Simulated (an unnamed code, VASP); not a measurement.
# ZrO2: VASP beside the unnamed code, part 2 of 2

One calculation is typed for both programs; each brings its own data sets and cutoff. How far apart do they land?

VASP 6.6.1 and the unnamed code.

So far. Step 3 (VASP: single point, PBEsol): The run ends at a pressure of -10.37 GPa. Step 6 (unnamed code: single point, LDA): The run ends at a pressure of -8.21 GPa.

## 10. VASP: single point, r2SCAN

Level of this step: r2SCAN; plane waves and PAW (Zr_sv, O) (VASP).

With cell and atoms fixed, the geometry can't cause a difference; cores, projectors, grids and the points listed under the comparison can. The cell compared in this pair holds 33.48 Å³, against 32.79 Å³ for the pair before.

The input asks for a relaxation, which ended at its first step since no free force or stress exceeded the threshold; so it serves as a single point.

File INCAR:

```
SYSTEM = ZrO2
PREC = Accurate
ENCUT = 560
EDIFF = 1E-06
NELM = 100
ISMEAR = 0
SIGMA = 0.03
LREAL = .FALSE.
ALGO = Normal
METAGGA = R2SCAN
LASPH = .TRUE.
NBANDS = 18
LORBIT = 11
LWAVE = .FALSE.
LCHARG = .FALSE.
KPAR = 4
IBRION = 2
NSW = 30
ISIF = 4
EDIFFG = -0.01
```

File POSCAR:

```
ZrO2
1.0
    0.0000000000      2.5581678846      2.5581678846
    2.5581678846      0.0000000000      2.5581678846
    2.5581678846      2.5581678846      0.0000000000
Zr O
1 2
Direct
    0.0000000000      0.0000000000      0.0000000000
    0.7500000000      0.7500000000      0.7500000000
    0.2500000000      0.2500000000      0.2500000000
```

File KPOINTS:

```
Automatic mesh
0
Gamma
8 8 8
0 0 0
```

PAW data sets: Zr_sv and O (PBE family, release 64).

On the command line:

```console
$ mpirun -np 4 vasp_std
```

Numbers of over 12 decimals in the logs are rounded to 6 here.

The program printed:

```text
[banner, memory and clock lines left out]
running    4 mpi-ranks, on    1 nodes
[...]
[... a notice as in an earlier step ...]

 LDA part: xc-table for (None), standard interpolation
 POSCAR, INCAR and KPOINTS ok, starting setup
[...]
entering main loop
       N       E                     dE             d eps       ncg     rms          rms(c)
DAV:   1     0.173527058769E+03    0.17353E+03   -0.15288E+04  1044   0.148E+03
DAV:   2    -0.510994091345E+02   -0.22463E+03   -0.21930E+03  1300   0.379E+02
DAV:   3    -0.616326172358E+02   -0.10533E+02   -0.10481E+02  1558   0.760E+01
DAV:   4    -0.619153530630E+02   -0.28274E+00   -0.28240E+00  1502   0.949E+00
[...]
DAV:  12    -0.458531140047E+02    0.10927E-03   -0.52605E-04  1226   0.193E-01    0.577E-02
DAV:  13    -0.458531102844E+02    0.37203E-05   -0.37461E-05  1170   0.562E-02    0.152E-03
DAV:  14    -0.458531101759E+02    0.10848E-06   -0.68730E-07   818   0.620E-03
   1 F= -.45853110E+02 E0= -.45853110E+02  d E =-.458531E+02
[...]
reached required accuracy - stopping structural energy minimisation
```

Parts of OUTCAR (step 10):

```text
  Total       -0.7751062     -0.7751062     -0.7751062      0.0000000      0.0000000     -0.0000000
  in kB      -37.0898145    -37.0898145    -37.0898145      0.0000000      0.0000000     -0.0000000
  external PRESSURE =     -37.0898145 kB  Pullay stress =       0.0000000 kB

 POSITION                                       TOTAL-FORCE (eV/Angst)
 -----------------------------------------------------------------------------------
      0.00000      0.00000      0.00000        -0.000000     -0.000000     -0.000000
      3.83725      3.83725      3.83725        -0.000000     -0.000000      0.000000
      1.27908      1.27908      1.27908         0.000000      0.000000     -0.000000
 -----------------------------------------------------------------------------------
    total drift:                                0.000000      0.000000      0.000000

  FREE ENERGIE OF THE ION-ELECTRON SYSTEM (eV)
  ---------------------------------------------------
  free  energy   TOTEN  =       -45.8531101759 eV

  energy  without entropy=      -45.8531101759  energy(sigma->0) =      -45.85311018

[... 2 parts as in an earlier step ...]

[... 2 further parts left out ...]
[key lines of the parts left out:]
E-fermi :   6.9473
```

## 11. The unnamed code: single point, r2SCAN

The same cell, functional, mesh and smearing now go to the unnamed code, which takes its cutoff from its data sets.

The cell is a member of a volume series, scaled by 1.015 from a relaxed one, so a pressure remains.

File input.yaml:

```yaml
crystal:
  lattice:
    - [0.0, 2.55816788, 2.55816788]
    - [2.55816788, 0.0, 2.55816788]
    - [2.55816788, 2.55816788, 0.0]
  atoms:
    - { symbol: Zr, position: [0.0, 0.0, 0.0] }
    - { symbol: O, position: [0.75, 0.75, 0.75] }
    - { symbol: O, position: [0.25, 0.25, 0.25] }
hamiltonian:
  xc: r2scan
  pseudopotentials: { kind: paw }
kpoints:
  mp_grid: { grid: [8, 8, 8] }
scf:
  occupations: { method: gaussian, width: 0.03 }
  n_extra_bands: 4
output:
  forces: true
  stress: true
  eigenvalues: true
```

On the command line:

```console
$ dft run input.yaml --threads 2 --pin off --max-ram 4608MiB --backend cpu --events-out ev --progress --plain --runs-dir out
```

The program printed:

```text
[...]
Crystal: 3 atoms, lattice volume = 33.482 Å³
Basis set: ecut = 500 eV, 869 PW (Γ), exchange–correlation on 108×108×108 points (64 copies of the dense FFT grid, shifted against one another)
Bands: 16, of which v1, the nominal top of the filled ones, is band 12 counted from 1 (11 counted from 0)
Symmetry: 48 space group operations
[...]
k-points: 29 of 512
[...]
--- Band table (eV; the first three rows and the last of 29) ---
  k-point 0: bands = [... 8 lower, 6.3642, 11.0453, 11.0453, 11.0453, 15.4256, 15.4256, 18.6557, 21.3597]
  k-point 1: bands = [... 8 lower, 6.7737, 10.6827, 10.7851, 10.7851, 15.6868, 15.6868, 19.1115, 20.8538]
  k-point 2: bands = [... 8 lower, 7.7443, 9.9536, 10.3071, 10.3071, 16.0694, 16.0694, 18.8150, 20.7090]
  k-point 28: bands = [... 8 lower, 9.1948, 9.1948, 10.2312, 11.3811, 16.4272, 16.6052, 18.2805, 18.2805]
[key lines of the parts left out:]
SCF converged after 6 iterations
Free energy (F): -5338.052778 eV
Fermi energy:    13.507212 eV
P = ⅓ Tr σ = -3.9477 GPa (-39.477 kbar)
```

It took 1.6 s on 2 threads of Arm Neoverse V1, shared host; peak memory 0.34 GiB.

The run ends at a pressure of -3.95 GPa.

## 12. Differences

What differs besides the data sets and the points named for the pairs above, as far as they apply: VASP keeps PBE cores, the unnamed code makes them for the functional; the cutoff is 500 eV in the unnamed code and 560 eV in VASP. Total energies have different zeros and are not compared.

Compared:

| quantity | unnamed code | VASP | difference |
| --- | --- | --- | --- |
| pressure (GPa) | -3.95 | -3.71 | -0.24 |
| gap on the k mesh (eV) | 3.837 | 3.824 | +0.013 |

The unnamed code's pressure holds a Pulay correction of 0.14 GPa; VASP's holds none.

## 13. Looking for the cause

An all-electron run, which needs no data sets, serves as referee.

| run | difference in gap on the k mesh (eV) |
| --- | --- |
| as above | 0.013 |
| unnamed code's all-electron LAPW method | 0.0093 |

The further unnamed-code run took 9 s on 2 threads of Arm Neoverse V1, shared host.

## 14. Summary of results

| Property | Result |
| --- | --- |
| difference in gap on the k mesh (single point, PBEsol) | 0.0045 eV |
| difference in gap on the k mesh (single point, LDA, volume scaled by 1.03) | 0.017 eV |
| difference in pressure (single point, LDA) | -0.69 GPa |
| difference in gap on the k mesh (single point, r2SCAN, volume scaled by 1.015) | 0.013 eV |

The difference in pressure is -0.69 GPa (single point, LDA), within the 1 GPa picked in this series as the mark of a large difference. For single point, PBEsol: no further run halves the difference in gap on the k mesh; only the unnamed code's side was varied. The all-electron run, which needs no data set, lies 0.0049 eV from VASP and 3.3e-4 eV from the unnamed code's PAW result, so it sides with the unnamed code. For single point, LDA: no further run halves the difference in gap on the k mesh; only the unnamed code's side was varied. The all-electron run, which needs no data set, lies 0.017 eV from VASP and 7.4e-4 eV from the unnamed code's PAW result, so it sides with the unnamed code. For single point, r2SCAN: the unnamed code's all-electron LAPW method cuts the difference in gap on the k mesh from 0.013 to 0.0093 eV; whether that points to the cause isn't shown, since only the unnamed code's side was varied. 2 further runs on this material are not shown. Differences of this kind measure data sets and numerical settings, not the functional's error against experiment.

[Lines on the potential files, build, host, timing and source positions are cut from VASP's logs without a mark.]

[Logs are printed without paths, hosts, clocks, repeated set-up lines and the standing remarks that a program may print on its own settings, such as how far it seeks lower states.]

[Hosts, paths, dates, database ids (printed as entryN), source tags and the programs' standing remarks are cut or masked in the printed files.]
